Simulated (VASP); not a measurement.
# B2W (P6_3/mmc) in VASP: relaxation of cell and atoms with PBEsol

Aim: the relaxation of cell and atoms of B2W with PBEsol.

Program: VASP 6.6.1. These are calculated values, not measurements. Logs are shortened: lines on timing, memory, paths and dates and some standing lists are left out, and cuts for length are marked.

## (1) The cell of the first run

Symmetry: P6_3/mmc, No. 194, hexagonal system. Conventional cell: a = 2.991 Å, b = 2.991 Å, c = 14.024 Å, α = 90.00°, β = 90.00°, γ = 120.00°. Within 2.4 Å of B (site symmetry 3m) lie 3 B at 1.84 Å and 4 W at 2.21 to 2.33 Å. Within 2.4 Å of B (site symmetry -6m2) lie 3 B at 1.73 Å and 6 W at 2.37 Å. Within 2.4 Å of B (site symmetry -6m2) lie 3 B at 1.73 Å and 6 W at 2.37 Å. W (site symmetry 3m) has 10 B at 2.21 to 2.37 Å and 6 W at 2.99 Å within 3.0 Å.

## (2) Relaxation of cell and atoms, PBEsol

INCAR reads:

```
  ALGO = Normal
  EDIFF = 1E-7
  EDIFFG = -0.005
  ENCUT = 600
  GGA = PS
  IBRION = 2
  ISIF = 3
  ISMEAR = 0
  LASPH = T
  LCHARG = F
  LREAL = F
  LWAVE = F
  NELM = 60
  NSW = 100
  PREC = Accurate
  SIGMA = 0.1
```

KPOINTS reads:

```
k-points
0
Gamma
  12 12 4
```

POSCAR reads:

```
B2W
1.0
    2.9910129140      0.0000000000      0.0000000000
   -1.4955064570      2.5902931666      0.0000000000
    0.0000000000      0.0000000000     14.0243006943
B W
8 4
Direct
    0.3333333333      0.6666666667      0.9772686421
    0.6666666667      0.3333333333      0.4772686421
    0.3333333333      0.6666666667      0.5227313579
    0.6666666667      0.3333333333      0.0227313579
    0.3333333333      0.6666666667      0.7500000000
    0.6666666667      0.3333333333      0.2500000000
    0.0000000000      0.0000000000      0.2500000000
    0.0000000000      0.0000000000      0.7500000000
    0.3333333333      0.6666666667      0.1347356883
    0.6666666667      0.3333333333      0.6347356883
    0.3333333333      0.6666666667      0.3652643117
    0.6666666667      0.3333333333      0.8652643117
```

Potentials or basis: VASP PAW PBE potentials, release 64 (B, W_sv).

On the command line:

```console
> cat potpaw_PBE.64/B/POTCAR potpaw_PBE.64/W_sv/POTCAR > POTCAR
> mpirun -np 1 vasp_std > vasp.out
```

OUTCAR:

```text
EDIFF = 1E-7
   EDIFFG = -0.005
   ENCUT = 600
   GGA = PS
   IBRION = 2
   ISIF = 3
   ISMEAR = 0
   LASPH = T
   LREAL = F
   NELM = 60
   NSW = 100
   PREC = Accurate

 ion  position               nearest neighbor table
   1  0.333  0.667  0.977-   4 1.84   4 1.84   4 1.84   9 2.21  12 2.33  12 2.33  12 2.33
   2  0.667  0.333  0.477-   3 1.84   3 1.84   3 1.84  10 2.21  11 2.33  11 2.33  11 2.33
   3  0.333  0.667  0.523-   2 1.84   2 1.84   2 1.84  11 2.21  10 2.33  10 2.33  10 2.33
   4  0.667  0.333  0.023-   1 1.84   1 1.84   1 1.84  12 2.21   9 2.33   9 2.33   9 2.33
   5  0.333  0.667  0.750-   8 1.73   8 1.73   8 1.73  10 2.37  12 2.37  10 2.37  12 2.37  12 2.37
                            10 2.37
   6  0.667  0.333  0.250-   7 1.73   7 1.73   7 1.73  11 2.37   9 2.37  11 2.37   9 2.37  11 2.37
                             9 2.37
   7  0.000  0.000  0.250-   6 1.73   6 1.73   6 1.73  11 2.37   9 2.37   9 2.37  11 2.37   9 2.37
                            11 2.37
   8  0.000  0.000  0.750-   5 1.73   5 1.73   5 1.73  12 2.37  10 2.37  12 2.37  10 2.37  12 2.37
                            10 2.37
   9  0.333  0.667  0.135-   1 2.21   4 2.33   4 2.33   4 2.33   7 2.37   6 2.37   6 2.37   7 2.37
                             7 2.37   6 2.37  11 3.23
  10  0.667  0.333  0.635-   2 2.21   3 2.33   3 2.33   3 2.33   8 2.37   5 2.37   5 2.37   8 2.37
                             8 2.37   5 2.37  12 3.23
  11  0.333  0.667  0.365-   3 2.21   2 2.33   2 2.33   2 2.33   7 2.37   6 2.37   6 2.37   7 2.37
                             7 2.37   6 2.37   9 3.23
  12  0.667  0.333  0.865-   4 2.21   1 2.33   1 2.33   1 2.33   8 2.37   5 2.37   5 2.37   8 2.37
                             8 2.37   5 2.37  10 3.23

  LATTYP: Found a hexagonal cell.
 ALAT       =     2.9910129140
 C/A-ratio  =     4.6888131538

  Lattice vectors:

 A1 = (   2.9910129140,   0.0000000000,   0.0000000000)
 A2 = (  -1.4955064570,   2.5902931666,   0.0000000000)
 A3 = (   0.0000000000,   0.0000000000,  14.0243006943)

Analysis of symmetry for initial positions (statically):
=====================================================================
 Subroutine PRICEL returns:
 Original cell was already a primitive cell.

 Routine SETGRP: Setting up the symmetry group for a
 hexagonal supercell.

 Subroutine GETGRP returns: Found 24 space group operations
 (whereof 12 operations were pure point group operations)
 out of a pool of 24 trial point group operations.

The static configuration has the point symmetry D_3d.
 The point group associated with its full space group is D_6h.

Analysis of symmetry for dynamics (positions and initial velocities):
=====================================================================
 Subroutine PRICEL returns:
 Original cell was already a primitive cell.

 Routine SETGRP: Setting up the symmetry group for a
 hexagonal supercell.

 Subroutine GETGRP returns: Found 24 space group operations
 (whereof 12 operations were pure point group operations)
 out of a pool of 24 trial point group operations.

The dynamic configuration has the point symmetry D_3d.
 The point group associated with its full space group is D_6h.

 Subroutine INISYM returns: Found 24 space group operations
 (whereof 12 operations are pure point group operations),
 and found     1 'primitive' translations

----------------------------------------------------------------------------------------

                                     Primitive cell

  volume of cell :     108.6547

  direct lattice vectors                    reciprocal lattice vectors
     2.991012914  0.000000000  0.000000000     0.334334899  0.193028344  0.000000000
    -1.495506457  2.590293167  0.000000000     0.000000000  0.386056688  0.000000000
     0.000000000  0.000000000 14.024300694     0.000000000  0.000000000  0.071304803

  length of vectors
     2.991012914  2.991012914 14.024300694     0.386056688  0.386056688  0.071304803

  position of ions in fractional coordinates (direct lattice)
     0.333333333  0.666666667  0.977268642
     0.666666667  0.333333333  0.477268642
     0.333333333  0.666666667  0.522731358
     0.666666667  0.333333333  0.022731358
     0.333333333  0.666666667  0.750000000
     0.666666667  0.333333333  0.250000000
     0.000000000  0.000000000  0.250000000
[... 22 lines left out ...]

 KPOINTS: k-points

Automatic generation of k-mesh.
 Grid dimensions read from file:
 generate k-points for:   12   12    4

 Generating k-lattice:

  Cartesian coordinates                     Fractional coordinates (reciprocal lattice)
     0.027861242  0.016085695  0.000000000     0.083333333 -0.000000000  0.000000000
     0.000000000  0.032171391  0.000000000     0.000000000  0.083333333  0.000000000
     0.000000000  0.000000000  0.017826201     0.000000000  0.000000000  0.250000000

  Length of vectors
     0.032171391  0.032171391  0.017826201

  Shift w.r.t. Gamma in fractional coordinates (k-lattice)
     0.000000000  0.000000000  0.000000000

 Subroutine IBZKPT returns following result:
 ===========================================

 Found     57 irreducible k-points:

 Following reciprocal coordinates:
            Coordinates               Weight
  0.000000  0.000000  0.000000      1.000000
  0.083333  0.000000  0.000000      6.000000
  0.166667  0.000000  0.000000      6.000000
  0.250000  0.000000  0.000000      6.000000
  0.333333  0.000000  0.000000      6.000000
  0.416667  0.000000  0.000000      6.000000
[... 16 lines left out ...]
  0.250000  0.000000  0.250000     12.000000
  0.333333  0.000000  0.250000     12.000000
 [... further k-points ...]
   k-points           NKPTS =     57   k-points in BZ     NKDIM =     57   number of bands    NBANDS=     48
   number of dos      NEDOS =    301   number of ions     NIONS =     12
   total plane-waves  NPLWV =  64512
   dimension x,y,z NGX =    24 NGY =   24 NGZ =  112
   dimension x,y,z NGXF=    48 NGYF=   48 NGZF=  224
   ions per type =               8   4
   NGX,Y,Z   is equivalent  to a cutoff of  13.34, 13.34, 13.28 a.u.
   NGXF,Y,Z  is equivalent  to a cutoff of  26.68, 26.68, 26.55 a.u.
 SYSTEM =  unknown system
   PREC   = accura    normal or accurate (medium, high low for compatibility)
   ISTART =      0    job   : 0-new  1-cont  2-samecut
   ICHARG =      2    charge: 1-file 2-atom 10-const
   ISPIN  =      1    spin polarized calculation?
   LNONCOLLINEAR =      F non collinear calculations
   LSORBIT =      F    spin-orbit coupling
   LASPH  =      T    aspherical Exc in radial PAW
   ENCUT  =  600.0 eV  44.10 Ry    6.64 a.u.   5.97  5.97 28.01*2*pi/ulx,y,z
   NELM   =     60;   NELMIN=  2; NELMDL= -5     # of ELM steps
   EDIFF  = 0.1E-06   stopping-criterion for ELM
   LREAL  =      F    real-space projection
   EDIFFG = -.5E-02   stopping-criterion for IOM
   NSW    =    100    number of steps for IOM
   IBRION =      2    ionic relax: 0-MD 1-quasi-New 2-CG
   NFREE  =      1    steps in history (QN), initial steepest desc. (CG)
   ISIF   =      3    stress and relaxation
   ISYM   =      2    0-nonsym 1-usesym 2-fastsym
   POTIM  = 0.5000    time-step for ionic-motion
   TEBEG  =    0.0;   TEEND  =   0.0 temperature during run
   PSTRESS=    0.0 pullay stress
   NELECT =      80.0000    total number of electrons
   NUPDOWN=      -1.0000    fix difference up-down
   EMIN   =  10.00;   EMAX   =-10.00  energy-range for DOS
   EFERMI =   0.00;   METHOD = LEGACY
   ISMEAR =     0;   SIGMA  =   0.10  broadening in eV -4-tet -1-fermi 0-gaus
   EFERMI_NEDOS =   21; number of points for ismear=-14 and -15
   IALGO  =     38    algorithm
   IMIX   =      4    mixing-type and parameters
     AMIX     =   0.40;   BMIX     =  1.00
     AMIX_MAG =   1.60;   BMIX_MAG =  1.00
  volume/ion in A,a.u.               =       9.05        61.10
  Fermi-wavevector in a.u.,A,eV,Ry     =   1.478275  2.793535 29.732787  2.185298
  Thomas-Fermi vector in A             =   2.592576
   LORBIT       =      0    0 simple, 1 ext, 2 COOP (PROOUT), +10 PAW based schemes
   GGA     = PS    functional components
   LHFCALC =     F    Hartree Fock is set to
   AEXX    =    0.0000 exact exchange contribution
   IVDW    =     0    specifies the selected vdW correction
   LEPSILON=     F    determine dielectric tensor
   LRPA    =     F    only Hartree local field effects (RPA)
 conjugate gradient relaxation of ions
 non-spin polarized calculation
 Gauss-broadening in eV      SIGMA  =   0.10
  energy-cutoff  :      600.00
  volume of cell :      108.65
 maximum number of plane-waves:      3666
 NGX is ok and might be reduce to    24
   NGX = 11   NGY = 11   NGZ = 57

--------------------------------------- Ionic step        1  -------------------------------------------

 number of electron      79.9999994 magnetization

 Free energy of the ion-electron system (eV)
  ---------------------------------------------------
  ext. energy  EPLUGINS =         0.00000000
  ---------------------------------------------------
  free energy    TOTEN  =      -116.06916044 eV

  energy without entropy =     -116.05699039  energy(sigma->0) =     -116.06307542

------------------------ aborting loop because EDIFF is reached ----------------------------------------

  FORCE on cell =-STRESS in cart. coord.  units (eV):
  Direction    XX          YY          ZZ          XY          YZ          ZX
  --------------------------------------------------------------------------------------
  -------------------------------------------------------------------------------------
  Total        1.1656657      1.1656657     -0.9481352      0.0000000      0.0000000      0.0000000
  in kB       17.1884287     17.1884287    -13.9808130      0.0000000      0.0000000      0.0000000
  external PRESSURE =       6.7986815 kB  Pullay stress =       0.0000000 kB
[... 309 lines left out ...]
--------------------------------------- Ionic step        8  -------------------------------------------

 number of electron      79.9999994 magnetization

 Free energy of the ion-electron system (eV)
  ---------------------------------------------------
  ext. energy  EPLUGINS =         0.00000000
  ---------------------------------------------------
  free energy    TOTEN  =      -116.08128134 eV

  energy without entropy =     -116.06958842  energy(sigma->0) =     -116.07543488

 E-fermi :  10.9981     XC(G=0): -13.4262

 val. band max:       10.9627288430   @ k =   0.3333   0.3333   0.5000
 cond. band min:      11.0304335816   @ k =   0.2500   0.0000   0.0000
 fundamental gap:      0.0677047386
 Fermi energy:        10.9981379078

 k-point     1 :       0.0000    0.0000    0.0000
  band No.  band energies     occupation
      1     -63.5966      2.00000
      2     -63.5965      2.00000
      3     -63.5919      2.00000
      4     -63.5918      2.00000
      5     -28.1321      2.00000
      6     -28.1156      2.00000
[... 1213 lines left out ...]
     47      13.3077      0.00000
     48      13.6637      0.00000

 [... further k-points ...]

------------------------ aborting loop because EDIFF is reached ----------------------------------------

  FORCE on cell =-STRESS in cart. coord.  units (eV):
  Direction    XX          YY          ZZ          XY          YZ          ZX
  --------------------------------------------------------------------------------------
  -------------------------------------------------------------------------------------
  Total       -0.0055613     -0.0055613     -0.0006411     -0.0000000      0.0000000      0.0000000
  in kB       -0.0817944     -0.0817944     -0.0094297     -0.0000000      0.0000000      0.0000000
  external PRESSURE =      -0.0576729 kB  Pullay stress =       0.0000000 kB
[... 27 lines left out ...]
  FREE ENERGIE OF THE ION-ELECTRON SYSTEM (eV)
  ---------------------------------------------------
  free  energy   TOTEN  =      -116.0812813417 eV

  energy  without entropy=     -116.0695884178  energy(sigma->0) =     -116.07543488

 reached required accuracy - stopping structural energy minimisation
```

Wall time 12 min (1 thread of Intel Xeon 6975P-C (Granite Rapids), shared host); peak memory 0.44 GiB.

What came out:

| Quantity | Value |
| --- | --- |
| Free energy | -116.0813 eV |
| Relaxed volume | 9.08 Å³/atom |
| Relaxed cell | a = 3.003 Å, b = 3.003 Å, c = 13.953 Å, α = 90.00°, β = 90.00°, γ = 120.00° |
| Space group after relaxing (to 0.1 Å) | P6_3/mmc (No. 194) |
| Energy gained by relaxing | 1.0 meV/atom |
| Ionic steps | 8 |
| Pressure after relaxing | 0.0 GPa |
| Band gap on the k mesh | zero (bands 40 and 41 overlap by 2.23 eV) |

The path:
```tsv
step	energy change (eV)	largest force (eV/Å)	pressure (GPa)	volume (Å³)
1	0.0000	0.1460	0.68	108.65
2	-0.0105	0.0709	-0.98	109.26
3	-0.0105	0.0742	-0.93	109.24
4	-0.0102	0.0591	1.13	108.59
5	-0.0120	0.0217	0.06	108.92
6	-0.0121	0.0224	-0.09	108.95
7	-0.0121	0.0072	-0.01	108.94
8	-0.0121	0.0002	-0.01	108.93
```

Final structure:
```xyz
12
Lattice="3.0025 0.0000 0.0000 -1.5013 2.6003 0.0000 0.0000 0.0000 13.9526" Properties=species:S:1:pos:R:3 pbc="T T T"
B     0.0000    1.7335   13.6267
B     1.5013    0.8668    6.6504
B     0.0000    1.7335    7.3023
B     1.5013    0.8668    0.3260
B     0.0000    1.7335   10.4645
B     1.5013    0.8668    3.4882
B     1.5013    2.6003    3.4882
B     0.0000    0.0000   10.4645
W     0.0000    1.7335    1.8895
W     1.5013    0.8668    8.8658
W     0.0000    1.7335    5.0868
W     1.5013    0.8668   12.0631
```

Caveat: the PAW data sets were made with another functional, which shifts forces and pressure a little; spin-orbit coupling is left out, which moves the levels of the heavy elements.

The gap in the log of VASP goes by the Fermi energy; the results here count the filled bands.